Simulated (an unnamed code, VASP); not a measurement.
# Cross-check of C62N between VASP and the unnamed code

Aim: how closely do two programs agree when they are given the same cell, functional and k mesh? Of the first pair: The structure shown is the start of the unnamed-code relaxation below; VASP solves that cell, so the two are compared at the walk's first step.

Method: plane waves, with VASP 6.6.1 beside it; r2SCAN, in the unnamed code.

## Step 1: Starting point

The cell holds 63 atoms: 62 C and 1 N. Its edges and angles: a = 7.121 Å, b = 7.121 Å, c = 7.121 Å, α = 90.0°, β = 90.0°, γ = 90.0°. It derives from C (C (Fd-3m)). Nearest the centre at fractional (0.312, 0.312, 0.312): N63 at 0.76 Å, C5 at 1.92 Å, C6 at 1.94 Å, C25 at 1.94 Å, C4 at 1.95 Å, C47 at 1.95 Å, C40 at 1.95 Å, C32 at 2.62 Å. The cell carries charge −1.

## Step 2: unnamed code: relaxation, r2SCAN

The unnamed code runs on its default PAW (the set named soft_2) files.

The two programs are compared at the cell with which this relaxation starts, whose forces are those of its first step.

The input, input.yaml:

```yaml
relax:
  f_tol: 0.02
  max_steps: 80
  random_displacement: { amplitude: 0.02, seed: 817 }
crystal:
  lattice:
    - [7.12053982, 0.0, 0.0]
    - [0.0, 7.12053982, 0.0]
    - [0.0, 0.0, 7.12053982]
  atoms:
    - { symbol: C, position: [0.0, 0.0, 0.25] }
    - { symbol: C, position: [0.0, 0.25, 0.0] }
    - { symbol: C, position: [0.25, 0.0, 0.0] }
    - { symbol: "N", position: [0.25, 0.25, 0.25] }
    - { symbol: C, position: [0.125, 0.125, 0.375] }
    - { symbol: C, position: [0.125, 0.375, 0.125] }
    - { symbol: C, position: [0.375, 0.125, 0.125] }
    - { symbol: C, position: [0.0, 0.0, 0.75] }
    - { symbol: C, position: [0.0, 0.25, 0.5] }
    - { symbol: C, position: [0.25, 0.0, 0.5] }
    - { symbol: C, position: [0.25, 0.25, 0.75] }
    - { symbol: C, position: [0.125, 0.125, 0.875] }
    - { symbol: C, position: [0.125, 0.375, 0.625] }
    - { symbol: C, position: [0.375, 0.125, 0.625] }
    - { symbol: C, position: [0.375, 0.375, 0.875] }
    - { symbol: C, position: [0.0, 0.5, 0.25] }
    - { symbol: C, position: [0.0, 0.75, 0.0] }
    - { symbol: C, position: [0.25, 0.5, 0.0] }
    - { symbol: C, position: [0.25, 0.75, 0.25] }
    - { symbol: C, position: [0.125, 0.625, 0.375] }
    - { symbol: C, position: [0.125, 0.875, 0.125] }
    - { symbol: C, position: [0.375, 0.625, 0.125] }
    - { symbol: C, position: [0.375, 0.875, 0.375] }
    - { symbol: C, position: [0.0, 0.5, 0.75] }
    - { symbol: C, position: [0.0, 0.75, 0.5] }
    - { symbol: C, position: [0.25, 0.5, 0.5] }
    - { symbol: C, position: [0.25, 0.75, 0.75] }
    - { symbol: C, position: [0.125, 0.625, 0.875] }
    - { symbol: C, position: [0.125, 0.875, 0.625] }
    - { symbol: C, position: [0.375, 0.625, 0.625] }
    - { symbol: C, position: [0.375, 0.875, 0.875] }
    - { symbol: C, position: [0.5, 0.0, 0.25] }
    - { symbol: C, position: [0.5, 0.25, 0.0] }
    - { symbol: C, position: [0.75, 0.0, 0.0] }
    - { symbol: C, position: [0.75, 0.25, 0.25] }
    - { symbol: C, position: [0.625, 0.125, 0.375] }
    - { symbol: C, position: [0.625, 0.375, 0.125] }
    - { symbol: C, position: [0.875, 0.125, 0.125] }
    - { symbol: C, position: [0.875, 0.375, 0.375] }
    - { symbol: C, position: [0.5, 0.0, 0.75] }
    - { symbol: C, position: [0.5, 0.25, 0.5] }
    - { symbol: C, position: [0.75, 0.0, 0.5] }
    - { symbol: C, position: [0.75, 0.25, 0.75] }
    - { symbol: C, position: [0.625, 0.125, 0.875] }
    - { symbol: C, position: [0.625, 0.375, 0.625] }
    - { symbol: C, position: [0.875, 0.125, 0.625] }
    - { symbol: C, position: [0.875, 0.375, 0.875] }
    - { symbol: C, position: [0.5, 0.5, 0.25] }
    - { symbol: C, position: [0.5, 0.75, 0.0] }
    - { symbol: C, position: [0.75, 0.5, 0.0] }
    - { symbol: C, position: [0.75, 0.75, 0.25] }
    - { symbol: C, position: [0.625, 0.625, 0.375] }
    - { symbol: C, position: [0.625, 0.875, 0.125] }
    - { symbol: C, position: [0.875, 0.625, 0.125] }
    - { symbol: C, position: [0.875, 0.875, 0.375] }
    - { symbol: C, position: [0.5, 0.5, 0.75] }
    - { symbol: C, position: [0.5, 0.75, 0.5] }
    - { symbol: C, position: [0.75, 0.5, 0.5] }
    - { symbol: C, position: [0.75, 0.75, 0.75] }
    - { symbol: C, position: [0.625, 0.625, 0.875] }
    - { symbol: C, position: [0.625, 0.875, 0.625] }
    - { symbol: C, position: [0.875, 0.625, 0.625] }
    - { symbol: C, position: [0.875, 0.875, 0.875] }
total_charge: -1
basis:
  ecutwfc: 500
  xc_grid: 2
hamiltonian:
  xc: r2scan
kpoints:
  mp_grid: { grid: [1, 1, 1], shift: [0.25, 0.25, 0.25] }
magnetization:
  spin_polarized: true
  initial_magnetization: 2
  spin_locking: { lock_magnetization: hard }
scf:
  occupations: { method: fermi_dirac, width: 0.01 }
  max_iter: 120
output:
  forces: true
checkpoint:
  write: "../relax.run"
  compress: false
  write_wavefunctions: true
  write_every: 100000
```

Launch:

```sh
$ dft run input.yaml --threads 2 --pin off --max-ram 3768MiB --backend cpu --events-out ev --progress --plain --runs-dir out
```

Numbers of over 12 decimals in the logs are rounded to 6 here.

Output:

```text
Warning: This run holds its total moment fixed (magnetization.spin_locking.lock_magnetization: hard) and mixes its density by anderson or broyden (scf.mixing.algorithm, typed or taken by auto). Slabs with a fixed moment have converged under broyden above another state at the same moment, at the default mixing steps and at smaller ones, and under scf.lower_state_search: standard, light or off a state that such a mixer [...]
Engine: dft, aarch64-unknown-linux-gnu
Pseudopotentials: kind: paw
Pseudopotential: C, paw, valence charge 4, recommended cutoff 500 eV (meta_gga), C.paw
Pseudopotential: N, paw, valence charge 5, recommended cutoff 500 eV (meta_gga), N.paw
Functional definition: r2SCAN
  parameter k0 = 0.174
  parameter k1 = 0.065
  parameter a1 = 4.9479
  exchange = r2scan_x(k0 = k0, k1 = k1, a1 = a1)
  correlation = r2scan_c
Crystal: 63 atoms, lattice volume = 361.026 Å³
Basis set: ecut = 500 eV, 9093 PW (Γ), exchange–correlation on 108×108×108 points (8 copies of the dense FFT grid, shifted against one another)
Bands: 191, of which v1, the nominal top of the filled ones, is band 127 counted from 1 (126 counted from 0)
Symmetry: 1 space group operations
k-points: 1
Non-local potential: C, projectors of the file, l = 0: 2, l = 1: 2, l = 2: 1
Non-local potential: N, projectors of the file, l = 0: 2, l = 1: 2, l = 2: 1
PAW form: soft (Blöchl's): semilocal exchange-correlation on the pseudo side does not see the compensation charge
PAW frozen core: C, regenerated for the run's functional (the file was generated under x = pbe(κ = 0.804, μ = 0.219515), c = pbe(β = 0.066725))
PAW frozen core: N, regenerated for the run's functional (the file was generated under x = pbe(κ = 0.804, μ = 0.219515), c = pbe(β = 0.066725))
PAW one-centre angular grid: C, 302 points (default); XC on 239 of its mesh's 2573 points in the sphere
PAW one-centre angular grid: N, 302 points (default); XC on 160 Gauss nodes
Initial density: superposition of atomic densities (chi_scale 0.1, normalization cell, long waves kept (reshape's long-wave potential 0.21 eV rms))
Starting moments: Σ|m| = 2 μB on 63 of 63 sites
Initial wavefunctions: pseudopotential atomic-orbital guess
Functional: x = r2scan, c = r2scan; τ floored in thin density (d = 2e-4 eV/Å³)
SCF iter   1: F=—  HF=-15963.770815 eV  |F-HF|=—  |Δ(HF+E_count)|=         —  Δρ=6.97e-2 (↑6.97e-2 ↓6.82e-2)  dr2=4.74e1  dr2_τ=3.74e0  dr2_m=6.22e-1  M=2.000 μB ∫|m|=2.002 μB  β_m=1.20  ethr=3.10e-3  ⟨swp⟩=7.0  Hψ=1650  notcnv=0  defer=36
preconditioner: auto → Resta (q_TF=auto, 2.573 Å⁻¹)  ε∞=4.0  [insulator: Δε(μ)=1.225 eV  Ē_g=17.939 eV  σ=0.010 eV  W_gap=1.00  n_scr=92 (ndim 8)  ℏωp=31.1 eV  f_vac=0.000  D(μ)=0.00/eV (n_scr^D=0)  ε∞_Penn≈4.0]
spin=Collinear: Resta preconditioning applied to the charge; magnetization (m = ρ↑ − ρ↓) channel mixes plain (no charge-response kernel on spin).
SCF iter   2: F=—  HF=-15962.553145 eV  |F-HF|=—  |Δ(HF+E_count)|=    1.22e0  Δρ=4.98e-2 (↑4.98e-2 ↓4.97e-2)  dr2=2.56e1  dr2_τ=1.30e-1  dr2_m=1.08e-2  M=2.000 μB ∫|m|=2.229 μB  β_m=1.20  ethr=3.10e-3  ⟨swp⟩=3.0  Hψ=685  notcnv=0  defer=111  κ⁻¹=1.0e0(r=1)
SCF iter   3: F=—  HF=-15960.225932 eV  |F-HF|=—  |Δ(HF+E_count)|=    2.33e0  Δρ=2.24e-2 (↑2.22e-2 ↓2.24e-2)  dr2=5.25e0  dr2_τ=2.92e-2  dr2_m=1.18e-2  M=2.000 μB ∫|m|=2.385 μB  β_m=1.20  ethr=3.10e-3  ⟨swp⟩=3.5  Hψ=631  notcnv=0  defer=111  κ⁻¹=2.1e-1(r=2)
SCF iter   4: F=—  HF=-15959.585978 eV  |F-HF|=—  |Δ(HF+E_count)|=   6.40e-1  Δρ=5.02e-3 (↑5.02e-3 ↓4.84e-3)  dr2=2.02e-1  dr2_τ=3.32e-3  dr2_m=3.32e-3  M=2.000 μB ∫|m|=2.386 μB  β_m=1.20  ethr=2.07e-3  ⟨swp⟩=3.0  Hψ=628  notcnv=0  defer=111  κ⁻¹=4.3e-3(r=3)
SCF iter   5: F=—  HF=-15959.712114 eV  |F-HF|=—  |Δ(HF+E_count)|=   1.26e-1  Δρ=2.65e-3 (↑2.55e-3 ↓2.65e-3)  dr2=4.00e-2  dr2_τ=9.46e-4  dr2_m=1.24e-3  M=2.000 μB ∫|m|=2.317 μB  β_m=1.20  ethr=7.94e-5  ⟨swp⟩=3.5  Hψ=601  notcnv=0  defer=111  κ⁻¹=1.2e-3(r=4)
SCF iter   6: F=—  HF=-15959.760721 eV  |F-HF|=—  |Δ(HF+E_count)|=   4.86e-2  Δρ=1.14e-3 (↑1.12e-3 ↓1.14e-3)  dr2=6.35e-3  dr2_τ=2.07e-4  dr2_m=1.45e-4  M=2.000 μB ∫|m|=2.315 μB  β_m=1.20  ethr=1.57e-5  ⟨swp⟩=3.0  Hψ=497  notcnv=0  defer=111  κ⁻¹=3.4e-4(r=5)
SCF iter   7: F=—  HF=-15959.767487 eV  |F-HF|=—  |Δ(HF+E_count)|=   6.77e-3  Δρ=5.83e-4 (↑5.83e-4 ↓5.75e-4)  dr2=1.87e-3  dr2_τ=4.87e-5  dr2_m=9.04e-6  M=2.000 μB ∫|m|=2.324 μB  β_m=1.20  ethr=2.50e-6  ⟨swp⟩=2.0  Hψ=539  notcnv=0  defer=111  κ⁻¹=4.6e-5(r=6)
[...]
k-point 0 ↓: bands = [... 123 lower, 11.9960, 11.9962, 13.6202, 16.4958, 16.4960, 18.3075, 18.3243, 18.3246, ... 60 higher]
--- Relaxed structure (6 steps of the walk, 6 accepted, 0 SCFs on fresh bases) ---
  F+E_penalty+E_count = -15960.90746162 eV   max|allowed force component| = 1.161e-2 eV/Å
  atoms:
    - { symbol: C, position: [-0.00126729, -0.00150005, 0.249730] }
    - { symbol: C, position: [-0.00125583, 0.249390, -0.00115772] }
    - { symbol: C, position: [0.249624, -0.00149878, -0.00115461] }
    - { symbol: N, position: [0.239236, 0.239000, 0.239411] }
    - { symbol: C, position: [0.125709, 0.125467, 0.369296] }
    - { symbol: C, position: [0.125725, 0.368948, 0.125820] }
    - { symbol: C, position: [0.369169, 0.125498, 0.125824] }
    - { symbol: C, position: [0.000148377, -9.210659848737851e-5, 0.749236] }
    - { symbol: C, position: [0.00208814, 0.250966, 0.497926] }
    - { symbol: C, position: [0.251208, 0.00184914, 0.497928] }
    - { symbol: C, position: [0.250448, 0.250213, 0.748928] }
    - { symbol: C, position: [0.125134, 0.124891, 0.874115] }
    - { symbol: C, position: [0.127804, 0.376210, 0.623331] }
    - { symbol: C, position: [0.376453, 0.127556, 0.623338] }
    - { symbol: C, position: [0.375297, 0.375069, 0.875380] }
    - { symbol: C, position: [0.00208212, 0.497591, 0.251306] }
    - { symbol: C, position: [0.000150221, 0.748887, 0.000247825] }
    - { symbol: C, position: [0.251207, 0.497590, 0.00218585] }
    - { symbol: C, position: [0.250451, 0.748600, 0.250552] }
    - { symbol: C, position: [0.127805, 0.622992, 0.376547] }
    - { symbol: C, position: [0.125128, 0.873773, 0.125228] }
    - { symbol: C, position: [0.376450, 0.622994, 0.127905] }
    - { symbol: C, position: [0.375306, 0.875042, 0.375404] }
    - { symbol: C, position: [-0.00033233, 0.499145, 0.750706] }
    - { symbol: C, position: [-0.000335005, 0.750364, 0.499485] }
[...]
- { symbol: C, position: [0.499934, 0.499697, 0.749803] }
    - { symbol: C, position: [0.499941, 0.749459, 0.500039] }
    - { symbol: C, position: [0.749707, 0.499697, 0.500034] }
    - { symbol: C, position: [0.749814, 0.749582, 0.749921] }
    - { symbol: C, position: [0.625016, 0.624779, 0.875357] }
    - { symbol: C, position: [0.625014, 0.875018, 0.625119] }
    - { symbol: C, position: [0.875259, 0.624778, 0.625119] }
    - { symbol: C, position: [0.874984, 0.874756, 0.875096] }
```

It took 2.8 min on 2 threads of Arm Neoverse V1, shared host; peak memory 1.3 GiB.

Reading the cycles: dr2 is the Hartree energy of the density residual (eV), the measure of convergence; HF is the Harris–Foulkes estimate of the energy, which meets the free energy F at convergence.

## Step 3: VASP: single point, r2SCAN, start cell, pair 1

The same cell, functional, mesh and smearing now go to VASP, with its own data sets.

Lines of VASP's logs that name or quote its potential files are left out.

The input, INCAR:

```
SYSTEM = C62N
PREC = Accurate
ENCUT = 580
EDIFF = 1E-06
NELM = 200
ISMEAR = -1
SIGMA = 0.01
LREAL = Auto
ALGO = Normal
METAGGA = R2SCAN
LASPH = .TRUE.
NELECT = 254
NBANDS = 176
ISPIN = 2
MAGMOM = 0 0 0 0 0 0 0 0.01 0.01 0.01 -0 -0.01 -0.01 -0 0.01 0 0.01 0.01 -0.01 -0 -0.01 -0 0.02 0.02 0.27 0.02 -0 -0 -0.01 0.01 0.01 0.01 0 0.01 -0.01 -0.01 -0 -0 0.02 0.27 0.02 0.02 -0 -0.01 -0 0.01 0.27 0.02 0.02 0.02 -0.01 -0 -0 0.01 0.01 0.01 0.01 0 -0 -0 -0 -0 -0
LORBIT = 11
LWAVE = .FALSE.
LCHARG = .FALSE.
ISIF = 2
ISYM = 0
NUPDOWN = 2
GGA_COMPAT = .FALSE.
LMIXTAU = .TRUE.
NCORE = 2
```

The input, POSCAR:

```
C62N
1.0
    7.1205398235      0.0000000000      0.0000000000
    0.0000000000      7.1205398235      0.0000000000
    0.0000000000      0.0000000000      7.1205398235
C N
62 1
Direct
    0.0006271996      0.0027023232      0.2495601519
    0.9992103127      0.2524853515      0.0010434602
    0.2527496573      0.0001105253      0.0005627382
    0.1258851186      0.1223345451      0.3750316782
    0.1258255725      0.3742310367      0.1275722098
    0.3744645864      0.1273024268      0.1234830535
    0.9989769034      0.9975396528      0.7491117432
    0.0010889624      0.2484703469      0.4979111258
    0.2526388511      0.9991989371      0.4994673281
    0.2508257863      0.2491792819      0.7525561450
    0.1240053454      0.1258373694      0.8774896503
    0.1223863670      0.3756114096      0.6258272702
    0.3764558680      0.1260821542      0.6271444456
    0.3761696538      0.3773628217      0.8740314856
    0.0005943370      0.4972993745      0.2504926655
    0.9982511157      0.7488106425      0.9981518255
    0.2483682479      0.5015504566      0.0016800692
    0.2508394088      0.7523228762      0.2513374048
    0.1255178711      0.6228106450      0.3766815532
    0.1234546849      0.8735186031      0.1268184748
    0.3736117016      0.6244040635      0.1273678713
    0.3768607530      0.8745893084      0.3770635467
    0.9984930918      0.4988324043      0.7520627835
    0.0000448000      0.7514403588      0.5024109251
    0.2474009055      0.5006714502      0.4991736705
    0.2493060981      0.7484643204      0.7477528575
    0.1258827311      0.6225105273      0.8740448273
    0.1238379423      0.8744485888      0.6225030840
    0.3737827561      0.6224692383      0.6249484042
    0.3731933345      0.8753350384      0.8728756743
    0.4975378395      0.0006006567      0.2512108694
    0.4995930208      0.2516260065      0.0022537617
    0.7481845663      0.9992288506      0.0019997079
    0.7508641385      0.2516092943      0.2478663197
    0.6238316350      0.1245659770      0.3775170235
    0.6242910103      0.3754154975      0.1276858247
    0.8731527601      0.1254139464      0.1229250902
    0.8765317174      0.3732666435      0.3765932172
    0.5015298121      0.9997833029      0.7476544099
    0.4995618434      0.2503506819      0.5027520509
    0.7473957217      0.0010516057      0.5000245892
    0.7516368327      0.2482443809      0.7514586159
    0.6265477212      0.1238269881      0.8770292920
    0.6247697661      0.3764869050      0.6226282150
    0.8760403220      0.1253077747      0.6224091305
    0.8755970972      0.3776390648      0.8757535460
    0.5016493255      0.4994907813      0.2477841630
    0.5011386901      0.7474745078      0.0004633076
    0.7477294042      0.4989183528      0.0012504670
    0.7515093143      0.7480869614      0.2486030615
    0.6271517484      0.6236135335      0.3761561716
    0.6257219411      0.8774515914      0.1238347122
    0.8760834367      0.6241971971      0.1225360747
    0.8735862946      0.8774117068      0.3752728116
    0.5023046129      0.5007779029      0.7485953498
    0.5021181102      0.7493613030      0.4982693852
    0.7480925789      0.5013720994      0.4984609437
    0.7515236390      0.7490184919      0.7478542543
    0.6248578212      0.6222752923      0.8743327268
    0.6278061932      0.8748898475      0.6250498010
    0.8725141849      0.6239462330      0.6257741843
    0.8738013064      0.8730203263      0.8765915443
    0.2527884184      0.2496622509      0.2499983209
```

The input, KPOINTS:

```
Points of the shifted mesh
1
Reciprocal
 0.2500000000  0.2500000000  0.2500000000 1
```

Potentials, in the order of the species: C and N (PBE family, release 64).

Launch:

```sh
$ mpirun -np 8 vasp_std
```

Output:

```text
[banner, memory and clock lines left out]
running    8 mpi-ranks, on    1 nodes
[...]
|                                                                             |
|               ----> ADVICE to this user running VASP <----                  |
|                                                                             |
|     You enforced a specific xc type in the INCAR file but a different       |
|     [... a line on the potential file left out ...]
|     I HOPE YOU KNOW WHAT YOU ARE DOING!                                     |
|                                                                             |

 LDA part: xc-table for (None), standard interpolation
 POSCAR, INCAR and KPOINTS ok, starting setup
[...]
entering main loop
       N       E                     dE             d eps       ncg     rms          rms(c)
DAV:   1     0.815470051707E+03    0.81547E+03   -0.14813E+05   704   0.159E+03
DAV:   2    -0.598322593368E+03   -0.14138E+04   -0.13420E+04   856   0.302E+02
DAV:   3    -0.673073996781E+03   -0.74751E+02   -0.73957E+02   888   0.653E+01
DAV:   4    -0.674521695916E+03   -0.14477E+01   -0.14416E+01   904   0.894E+00
DAV:   5    -0.674551536787E+03   -0.29841E-01   -0.29790E-01   888   0.127E+00BRMIX: very serious problems
 the old and the new charge density differ
 old charge density:   253.00000 new  254.00000
    0.292E+01
DAV:   6    -0.627625779738E+03    0.46926E+02   -0.17697E+01   824   0.106E+01    0.212E+01
DAV:   7    -0.579347696902E+03    0.48278E+02   -0.53316E+00   864   0.733E+00    0.592E+00
DAV:   8    -0.599488790907E+03   -0.20141E+02   -0.15292E+01   808   0.988E+00    0.435E+00
DAV:   9    -0.598772715036E+03    0.71608E+00   -0.60452E-01   840   0.231E+00    0.411E+00
[...]
DAV:  18    -0.600821927522E+03    0.18427E-04   -0.18898E-05   784   0.153E-02    0.419E-03
DAV:  19    -0.600821957041E+03   -0.29519E-04   -0.72025E-06   792   0.787E-03    0.780E-03
DAV:  20    -0.600821957406E+03   -0.36462E-06   -0.55854E-07   456   0.274E-03
   1 F= -.60082196E+03 E0= -.60082196E+03  d E =-.146952E-11  mag=     2.0000
```

Parts of OUTCAR (step 3):

```text
  FREE ENERGIE OF THE ION-ELECTRON SYSTEM (eV)
  ---------------------------------------------------
  free  energy   TOTEN  =      -600.8219574061 eV

  energy  without entropy=     -600.8219574061  energy(sigma->0) =     -600.82195741

 magnetization (x)
# of ion       s       p       d       tot
------------------------------------------
    1        0.000   0.001   0.000   0.001
    2        0.000   0.001   0.000   0.001
    3        0.000   0.001   0.000   0.001
    4        0.001   0.004   0.000   0.005
    5        0.001   0.003   0.000   0.004
    6        0.001   0.003   0.000   0.004
    7        0.000   0.004   0.000   0.004
    8        0.001   0.004   0.000   0.005
    9        0.001   0.005   0.000   0.006
   10        0.000   0.006   0.000   0.006
   11       -0.000  -0.001   0.000  -0.001
   12       -0.002  -0.001   0.000  -0.003
   13       -0.002  -0.001   0.000  -0.003
[...]
--------------------------------------------------
tot          0.208   1.120   0.000   1.327

[... 1 further part left out ...]
```

The cell is charged against a uniform background.

The run ends at a pressure of 5.66 GPa, with forces up to 3.0 eV/Å.

## Step 4: Comparison

Known differences besides the potentials themselves: VASP starts from the moments at which the unnamed code ended; VASP keeps PBE cores, the unnamed code makes them for the functional; the cutoff is 500 eV in the unnamed code and 580 eV in VASP (PREC = Accurate, projectors in real space). Total energies have different zeros and are not compared.

Forces on 7 of the 63 atoms, those with the largest forces and the largest differences (eV/Å; atoms numbered as in POSCAR):

```csv
atom,"unnamed code x, y, z","VASP x, y, z"
C4,"0.887, 1.240, -1.205","0.895, 1.246, -1.193"
C12,"1.537, -0.462, -0.848","1.546, -0.464, -0.852"
C25,"-0.549, 1.037, 2.224","-0.529, 1.006, 2.208"
C40,"1.693, -0.832, 1.083","1.669, -0.815, 1.062"
C47,"1.169, 1.891, -0.017","1.150, 1.880, -0.001"
C51,"-1.141, -0.098, -1.408","-1.151, -0.096, -1.417"
N63,"-2.102, -1.498, -1.607","-2.093, -1.484, -1.584"
```

The forces differ by 6.9 meV/Å r.m.s., which is 1.0 % of the r.m.s. force of 0.693 eV/Å (both taken over all components). Moments aren't recorded for both runs of this pair, so they may hold unlike magnetic states. The cell carries a charge of -1 e against a uniform background, so its pressure also hangs on how the neutralising background is counted, and in a defect's cell a gap may be the spacing between its levels.

## Step 5: unnamed code: relaxation, r2SCAN

This run makes the geometry at which the two programs are then compared.

The structure compared here is the end of the unnamed-code relaxation.

This is the run of step 2 again, met here at its other cell.

[end of part 1 of 2]

[Lines on the potential files, build, host, timing and source positions are cut from VASP's logs without a mark.]

[Logs are printed without paths, hosts, clocks, repeated set-up lines and the standing remarks that a program may print on its own settings, such as how far it seeks lower states.]

[Hosts, paths, dates, database ids (printed as entryN), source tags and the programs' standing remarks are cut or masked in the printed files.]

[VASP runs that did not converge can be left out without a line of their own.]
